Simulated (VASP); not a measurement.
# CeTe (Fm-3m) in VASP: single point with LDA

Aim: the single point of CeTe with LDA.

Everything below comes from runs of VASP 6.6.1. Logs are shortened: lines on timing, memory, paths and dates and some standing lists are left out, and cuts for length are marked.

## 1. The structure

The structure is cubic, space group Fm-3m (No. 225). Conventional cell: a = 6.346 Å, b = 6.346 Å, c = 6.346 Å, α = 90.00°, β = 90.00°, γ = 90.00°. Ce (site symmetry m-3m) has 6 Te at 3.17 Å as nearest neighbours. Te (site symmetry m-3m) has 6 Ce at 3.17 Å as nearest neighbours.

## 2. Single point, LDA

Contents of INCAR:

```
SYSTEM = CeTe
PREC = Accurate ; ENCUT = 520
EDIFF = 1E-7 ; ISMEAR = 0
SIGMA = 0.08 ; LREAL = .False.
LASPH = .True. ; NELM = 100
ALGO = Normal ; ISIF = 2
LWAVE = .False. ; LCHARG = .False.
GGA = CA ; NBANDS = 16
```

Contents of KPOINTS:

```
Automatic mesh
0
Gamma
  8 8 8
  0 0 0
```

Contents of POSCAR:

```
CeTe
1.0
    0.0000000000     -3.1730000000     -3.1730000000
    3.1730000000      0.0000000000     -3.1730000000
    3.1730000000     -3.1730000000      0.0000000000
Ce Te
1 1
Direct
    0.0000000000      0.0000000000      0.0000000000
    0.5000000000      0.5000000000      0.5000000000
```

Potentials or basis: VASP PAW LDA potentials, release 64 (Ce, Te).

The run is started by

```console
$ cat potpaw_LDA.64/Ce/POTCAR potpaw_LDA.64/Te/POTCAR > POTCAR
$ mpirun -np 1 vasp_std > vasp.out
```

OUTCAR:

```text
SYSTEM = CeTe
   PREC = Accurate
   ENCUT = 520
   EDIFF = 1E-7
   ISMEAR = 0
   LREAL = .False.
   LASPH = .True.
   NELM = 100
   ISIF = 2
   GGA = CA

 ion  position               nearest neighbor table
   1  0.000  0.000  0.000-   2 3.17   2 3.17   2 3.17   2 3.17   2 3.17   2 3.17
   2  0.500  0.500  0.500-   1 3.17   1 3.17   1 3.17   1 3.17   1 3.17   1 3.17

  LATTYP: Found a face centered cubic cell.
 ALAT       =     6.3460000000

  Lattice vectors:

 A1 = (   0.0000000000,  -3.1730000000,  -3.1730000000)
 A2 = (   3.1730000000,   0.0000000000,  -3.1730000000)
 A3 = (   3.1730000000,  -3.1730000000,   0.0000000000)

Analysis of symmetry for initial positions (statically):
=====================================================================
 Subroutine PRICEL returns:
 Original cell was already a primitive cell.

 Routine SETGRP: Setting up the symmetry group for a
 face centered cubic supercell.

 Subroutine GETGRP returns: Found 48 space group operations
 (whereof 48 operations were pure point group operations)
 out of a pool of 48 trial point group operations.

The static configuration has the point symmetry O_h .

Analysis of symmetry for dynamics (positions and initial velocities):
=====================================================================
 Subroutine PRICEL returns:
 Original cell was already a primitive cell.

 Routine SETGRP: Setting up the symmetry group for a
 face centered cubic supercell.

 Subroutine GETGRP returns: Found 48 space group operations
 (whereof 48 operations were pure point group operations)
 out of a pool of 48 trial point group operations.

The dynamic configuration has the point symmetry O_h .

 Subroutine INISYM returns: Found 48 space group operations
 (whereof 48 operations are pure point group operations),
 and found     1 'primitive' translations

----------------------------------------------------------------------------------------

                                     Primitive cell

  volume of cell :      63.8911

  direct lattice vectors                    reciprocal lattice vectors
     0.000000000 -3.173000000 -3.173000000    -0.157579578 -0.157579578 -0.157579578
     3.173000000  0.000000000 -3.173000000     0.157579578  0.157579578 -0.157579578
     3.173000000 -3.173000000  0.000000000     0.157579578 -0.157579578  0.157579578

  length of vectors
     4.487299633  4.487299633  4.487299633     0.272935835  0.272935835  0.272935835

  position of ions in fractional coordinates (direct lattice)
     0.000000000  0.000000000  0.000000000
     0.500000000  0.500000000  0.500000000

  ion indices of the primitive-cell ions
   primitive index   ion index
                 1           1
                 2           2

----------------------------------------------------------------------------------------

 KPOINTS: Automatic mesh

Automatic generation of k-mesh.
 Grid dimensions read from file:
 generate k-points for:    8    8    8

 Generating k-lattice:

  Cartesian coordinates                     Fractional coordinates (reciprocal lattice)
    -0.019697447 -0.019697447 -0.019697447     0.125000000  0.000000000  0.000000000
     0.019697447  0.019697447 -0.019697447     0.000000000  0.125000000  0.000000000
     0.019697447 -0.019697447  0.019697447     0.000000000  0.000000000  0.125000000

  Length of vectors
     0.034116979  0.034116979  0.034116979

  Shift w.r.t. Gamma in fractional coordinates (k-lattice)
     0.000000000  0.000000000  0.000000000

 Subroutine IBZKPT returns following result:
 ===========================================

 Found     29 irreducible k-points:

 Following reciprocal coordinates:
            Coordinates               Weight
  0.000000  0.000000  0.000000      1.000000
  0.125000  0.000000  0.000000      8.000000
  0.250000  0.000000  0.000000      8.000000
  0.375000  0.000000  0.000000      8.000000
  0.500000  0.000000  0.000000      4.000000
  0.125000  0.125000  0.000000      6.000000
[... 16 lines left out ...]
  0.500000  0.250000  0.125000     48.000000
 -0.375000  0.250000  0.125000     24.000000
 [... further k-points ...]
   k-points           NKPTS =     29   k-points in BZ     NKDIM =     29   number of bands    NBANDS=     16
   number of dos      NEDOS =    301   number of ions     NIONS =      2
   total plane-waves  NPLWV =  46656
   dimension x,y,z NGX =    36 NGY =   36 NGZ =   36
   dimension x,y,z NGXF=    72 NGYF=   72 NGZF=   72
   ions per type =               1   1
   NGX,Y,Z   is equivalent  to a cutoff of  13.34, 13.34, 13.34 a.u.
   NGXF,Y,Z  is equivalent  to a cutoff of  26.67, 26.67, 26.67 a.u.
 SYSTEM =  CeTe
   PREC   = accura    normal or accurate (medium, high low for compatibility)
   ISTART =      0    job   : 0-new  1-cont  2-samecut
   ICHARG =      2    charge: 1-file 2-atom 10-const
   ISPIN  =      1    spin polarized calculation?
   LNONCOLLINEAR =      F non collinear calculations
   LSORBIT =      F    spin-orbit coupling
   LASPH  =      T    aspherical Exc in radial PAW
   ENCUT  =  520.0 eV  38.22 Ry    6.18 a.u.   8.34  8.34  8.34*2*pi/ulx,y,z
   NELM   =    100;   NELMIN=  2; NELMDL= -5     # of ELM steps
   EDIFF  = 0.1E-06   stopping-criterion for ELM
   LREAL  =      F    real-space projection
   EDIFFG = 0.1E-05   stopping-criterion for IOM
   NSW    =      0    number of steps for IOM
   IBRION =     -1    ionic relax: 0-MD 1-quasi-New 2-CG
   NFREE  =      0    steps in history (QN), initial steepest desc. (CG)
   ISIF   =      2    stress and relaxation
   ISYM   =      2    0-nonsym 1-usesym 2-fastsym
   POTIM  = 0.5000    time-step for ionic-motion
   TEBEG  =    0.0;   TEEND  =   0.0 temperature during run
   PSTRESS=    0.0 pullay stress
   NELECT =      18.0000    total number of electrons
   NUPDOWN=      -1.0000    fix difference up-down
   EMIN   =  10.00;   EMAX   =-10.00  energy-range for DOS
   EFERMI =   0.00;   METHOD = LEGACY
   ISMEAR =     0;   SIGMA  =   0.08  broadening in eV -4-tet -1-fermi 0-gaus
   EFERMI_NEDOS =   21; number of points for ismear=-14 and -15
   IALGO  =     38    algorithm
   IMIX   =      4    mixing-type and parameters
     AMIX     =   0.40;   BMIX     =  1.00
     AMIX_MAG =   1.60;   BMIX_MAG =  1.00
  volume/ion in A,a.u.               =      31.95       215.58
  Fermi-wavevector in a.u.,A,eV,Ry     =   1.073212  2.028077 15.670978  1.151784
  Thomas-Fermi vector in A             =   2.209005
   LORBIT       =      0    0 simple, 1 ext, 2 COOP (PROOUT), +10 PAW based schemes
   GGA     = CA    functional components
   LHFCALC =     F    Hartree Fock is set to
   AEXX    =    0.0000 exact exchange contribution
   IVDW    =     0    specifies the selected vdW correction
   LEPSILON=     F    determine dielectric tensor
   LRPA    =     F    only Hartree local field effects (RPA)
 non-spin polarized calculation
 Gauss-broadening in eV      SIGMA  =   0.08
  energy-cutoff  :      520.00
  volume of cell :       63.89
 maximum number of plane-waves:      1759
 NGX is ok and might be reduce to    36
   NGX = 17   NGY = 17   NGZ = 17

 number of electron      18.0000000 magnetization

 Free energy of the ion-electron system (eV)
  ---------------------------------------------------
  ext. energy  EPLUGINS =         0.00000000
  ---------------------------------------------------
  free energy    TOTEN  =       -13.22246086 eV

  energy without entropy =      -13.19810268  energy(sigma->0) =      -13.21028177

 E-fermi :   7.4790     XC(G=0): -10.0452

 val. band max:        7.4699200267   @ k =   0.5000   0.0000   0.0000
 cond. band min:       7.4828344533   @ k =  -0.2500   0.3750   0.1250
 fundamental gap:      0.0129144266
 Fermi energy:         7.4790359008

 k-point     1 :       0.0000    0.0000    0.0000
  band No.  band energies     occupation
      1     -27.3677      2.00000
      2     -10.2254      2.00000
      3     -10.2254      2.00000
      4     -10.2254      2.00000
      5      -4.8036      2.00000
      6       5.2894      2.00000
[... 8 lines left out ...]
     15       7.8007      0.00000
     16       8.3002      0.00000

 k-point     2 :       0.1250    0.0000    0.0000
  band No.  band energies     occupation
      1     -27.3646      2.00000
      2     -10.2971      2.00000
      3     -10.2273      2.00000
      4     -10.2273      2.00000
      5      -4.6447      2.00000
      6       4.6518      2.00000
[... 8 lines left out ...]
     15       7.8372      0.00000
     16       8.1166      0.00000

 k-point     3 :       0.2500    0.0000    0.0000
  band No.  band energies     occupation
      1     -27.3574      2.00000
      2     -10.4595      2.00000
      3     -10.2319      2.00000
      4     -10.2319      2.00000
      5      -4.2536      2.00000
      6       3.5223      2.00000
[... 8 lines left out ...]
     15       7.8054      0.00000
     16       8.6480      0.00000

 k-point     4 :       0.3750    0.0000    0.0000
  band No.  band energies     occupation
      1     -27.3500      2.00000
      2     -10.6092      2.00000
      3     -10.2365      2.00000
      4     -10.2365      2.00000
      5      -3.8407      2.00000
      6       2.6247      2.00000
[... 8 lines left out ...]
     15       7.8088      0.00000
     16       9.2873      0.00000

 k-point     5 :       0.5000    0.0000    0.0000
  band No.  band energies     occupation
      1     -27.3471      2.00000
      2     -10.6680      2.00000
      3     -10.2383      2.00000
      4     -10.2383      2.00000
      5      -3.6589      2.00000
      6       2.2819      2.00000
[... 8 lines left out ...]
     15       7.8102      0.00000
     16       9.8377      0.00000

 k-point     6 :       0.1250    0.1250    0.0000
  band No.  band energies     occupation
      1     -27.3637      2.00000
      2     -10.2907      2.00000
      3     -10.2415      2.00000
      4     -10.2415      2.00000
      5      -4.6107      2.00000
      6       4.2302      2.00000
[... 8 lines left out ...]
     15       7.9385      0.00000
     16       7.9385      0.00000

 k-point     7 :       0.2500    0.1250    0.0000
  band No.  band energies     occupation
      1     -27.3578      2.00000
      2     -10.4065      2.00000
      3     -10.2549      2.00000
      4     -10.2444      2.00000
      5      -4.3479      2.00000
      6       3.5259      2.00000
[... 8 lines left out ...]
     15       7.8767      0.00000
     16       8.1060      0.00000

 k-point     8 :       0.3750    0.1250    0.0000
  band No.  band energies     occupation
      1     -27.3504      2.00000
      2     -10.5486      2.00000
      3     -10.2596      2.00000
      4     -10.2534      2.00000
      5      -4.0031      2.00000
      6       2.9144      2.00000
[... 8 lines left out ...]
     15       7.8211      0.00000
     16       8.4539      0.00000

 k-point     9 :       0.5000    0.1250    0.0000
  band No.  band energies     occupation
      1     -27.3461      2.00000
      2     -10.6305      2.00000
      3     -10.2698      2.00000
      4     -10.2530      2.00000
      5      -3.7725      2.00000
      6       2.5307      2.00000
[... 8 lines left out ...]
     15       7.8063      0.00000
     16       9.0807      0.00000
[... 172 lines left out ...]
 k-point    19 :       0.5000    0.3750    0.0000
  band No.  band energies     occupation
      1     -27.3410      2.00000
      2     -10.4941      2.00000
      3     -10.3593      2.00000
      4     -10.3225      2.00000
      5      -4.2948      2.00000
      6       3.7615      2.00000
[... 8 lines left out ...]
     15       7.9523      0.00000
     16       8.0982      0.00000

 k-point    20 :      -0.3750    0.3750    0.0000
  band No.  band energies     occupation
      1     -27.3407      2.00000
      2     -10.4557      2.00000
      3     -10.4487      2.00000
      4     -10.2999      2.00000
      5      -4.1333      2.00000
      6       3.6062      2.00000
[... 8 lines left out ...]
     15       7.8430      0.00000
     16       8.2826      0.00000

 k-point    21 :       0.5000    0.5000    0.0000
  band No.  band energies     occupation
      1     -27.3400      2.00000
      2     -10.5031      2.00000
      3     -10.3367      2.00000
      4     -10.3367      2.00000
      5      -4.3993      2.00000
      6       3.9193      2.00000
[... 8 lines left out ...]
     15       8.0786      0.00000
     16       8.0786      0.00000

 k-point    22 :       0.3750    0.2500    0.1250
  band No.  band energies     occupation
      1     -27.3518      2.00000
      2     -10.4752      2.00000
      3     -10.3010      2.00000
      4     -10.2471      2.00000
      5      -4.1576      2.00000
      6       3.1342      2.00000
[... 8 lines left out ...]
     15       7.8494      0.00000
     16       8.2647      0.00000

 k-point    23 :       0.5000    0.2500    0.1250
  band No.  band energies     occupation
      1     -27.3460      2.00000
      2     -10.5479      2.00000
      3     -10.3275      2.00000
      4     -10.2618      2.00000
      5      -3.9703      2.00000
      6       2.9198      2.00000
[... 8 lines left out ...]
     15       7.8116      0.00000
     16       8.6034      0.00000

 k-point    24 :      -0.3750    0.2500    0.1250
  band No.  band energies     occupation
      1     -27.3436      2.00000
      2     -10.5791      2.00000
      3     -10.3307      2.00000
      4     -10.2736      2.00000
      5      -3.8935      2.00000
      6       2.8497      2.00000
[... 8 lines left out ...]
     15       7.8003      0.00000
     16       9.1412      0.00000

 [... further k-points ...]
[... 5 lines left out ...]
  --------------------------------------------------------------------------------------
  -------------------------------------------------------------------------------------
  Total       -1.8675624     -1.8675624     -1.8675624      0.0000000      0.0000000      0.0000000
  in kB      -46.8323010    -46.8323010    -46.8323010      0.0000000      0.0000000      0.0000000
  external PRESSURE =     -46.8323010 kB  Pullay stress =       0.0000000 kB

 VOLUME and BASIS-vectors are now :
 -----------------------------------------------------------------------------
  energy-cutoff  :      520.00
  volume of cell :       63.89
      direct lattice vectors                 reciprocal lattice vectors
     0.000000000 -3.173000000 -3.173000000    -0.157579578 -0.157579578 -0.157579578
     3.173000000  0.000000000 -3.173000000     0.157579578  0.157579578 -0.157579578
     3.173000000 -3.173000000  0.000000000     0.157579578 -0.157579578  0.157579578

 POSITION                                       TOTAL-FORCE (eV/Angst)
 -----------------------------------------------------------------------------------
      0.00000      0.00000      0.00000         0.000000     -0.000000      0.000000
      3.17300     -3.17300     -3.17300         0.000000      0.000000     -0.000000
 -----------------------------------------------------------------------------------
    total drift:                                0.000000     -0.000000     -0.000000

  FREE ENERGIE OF THE ION-ELECTRON SYSTEM (eV)
  ---------------------------------------------------
  free  energy   TOTEN  =       -13.2224608579 eV

  energy  without entropy=      -13.1981026822  energy(sigma->0) =      -13.21028177
```

It took 26 s on 1 thread of Intel Xeon 6975P-C (Granite Rapids), shared host; peak memory 0.2 GiB.

What came out:

- Free energy: -13.2225 eV
- Pressure: -4.7 GPa
- Band gap on the k mesh: none (metal or under the smearing width)

Levels at points of the mesh, in eV from the Fermi level:
| k point | band 5 | band 6 | band 7 | band 8 | band 9 | band 10 | band 11 | band 12 | band 13 | band 14 |
| --- | --- | --- | --- | --- | --- | --- | --- | --- | --- | --- |
| (0.00, 0.00, 0.00) | -12.28 | -2.19 | -2.19 | -2.19 | 0.05 | 0.15 | 0.15 | 0.15 | 0.32 | 0.32 |
| (0.50, 0.00, 0.00) | -11.14 | -5.20 | -3.74 | -3.74 | -0.01 | 0.11 | 0.11 | 0.24 | 0.24 | 0.30 |
| (0.50, 0.50, 0.00) | -11.88 | -3.56 | -2.59 | -2.59 | -1.47 | 0.16 | 0.17 | 0.21 | 0.21 | 0.29 |

Caveat: without U or exact exchange the f levels are misplaced, which can shift volumes. The run has no spin-orbit coupling, so splittings on Ce, Te are missing.
